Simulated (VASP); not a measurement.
CsCaH3:

```
Cs Ca H
1.0
     4.62119    0.00000    0.00000
     0.00000    4.62119    0.00000
     0.00000    0.00000    4.62119
Cs Ca H
1 1 3
Direct
  0.00000 0.00000 0.00000
  0.50000 0.50000 0.50000
  0.50000 0.00000 0.50000
  0.00000 0.50000 0.50000
  0.50000 0.50000 0.00000
```

The cell comes from a database or a generator and needn't be the stable form of this composition.

* Program: VASP 6.6.1
* Task: relaxation of cell and atoms
* Functional: PBEsol
* Potentials or basis: VASP PAW PBE potentials, release 64 (Cs_sv, Ca_sv, H)
* Cutoff: 600 eV
* k mesh: 6 × 6 × 6
* Occupations: gaussian, width 0.02 eV
* Spin: no spin polarisation

At the start: pressure -1.1 GPa; volume 19.74 Å³/atom.

Problem. Where does the relaxation end?

Solution. Over 4 steps the energy falls by 3.5 meV/atom and the volume is 18.79 Å³/atom (-4.8 %); space group Pm-3m (No. 221, to 0.05 Å).

The path:
| step | energy change (eV) | largest force (eV/Å) | pressure (GPa) | volume (Å³) |
| --- | --- | --- | --- | --- |
| 1 | 0.0000 | 0.0000 | -1.13 | 98.69 |
| 2 | -0.0113 | 0.0000 | -0.69 | 96.71 |
| 3 | -0.0173 | 0.0000 | -0.06 | 94.18 |
| 4 | -0.0173 | 0.0000 | 0.00 | 93.97 |

Final structure:
```xyz
5
Lattice="4.5463 0.0000 0.0000 0.0000 4.5463 0.0000 0.0000 0.0000 4.5463" Properties=species:S:1:pos:R:3 pbc="T T T"
Cs    0.0000    0.0000    0.0000
Ca    2.2732    2.2732    2.2732
H     2.2732    0.0000    2.2732
H     0.0000    2.2732    2.2732
H     2.2732    2.2732    0.0000
```

Caveat: the PAW data sets were made with another functional, which shifts forces and pressure a little.

Timing: the PBEsol cell relaxation behind this (5 atoms in its input) needed 71 s (wall time) on one MPI rank of Intel Xeon 6975P-C (Granite Rapids). Launch command: `mpirun -np 1 vasp_std > vasp.out`. The host was shared with other jobs.
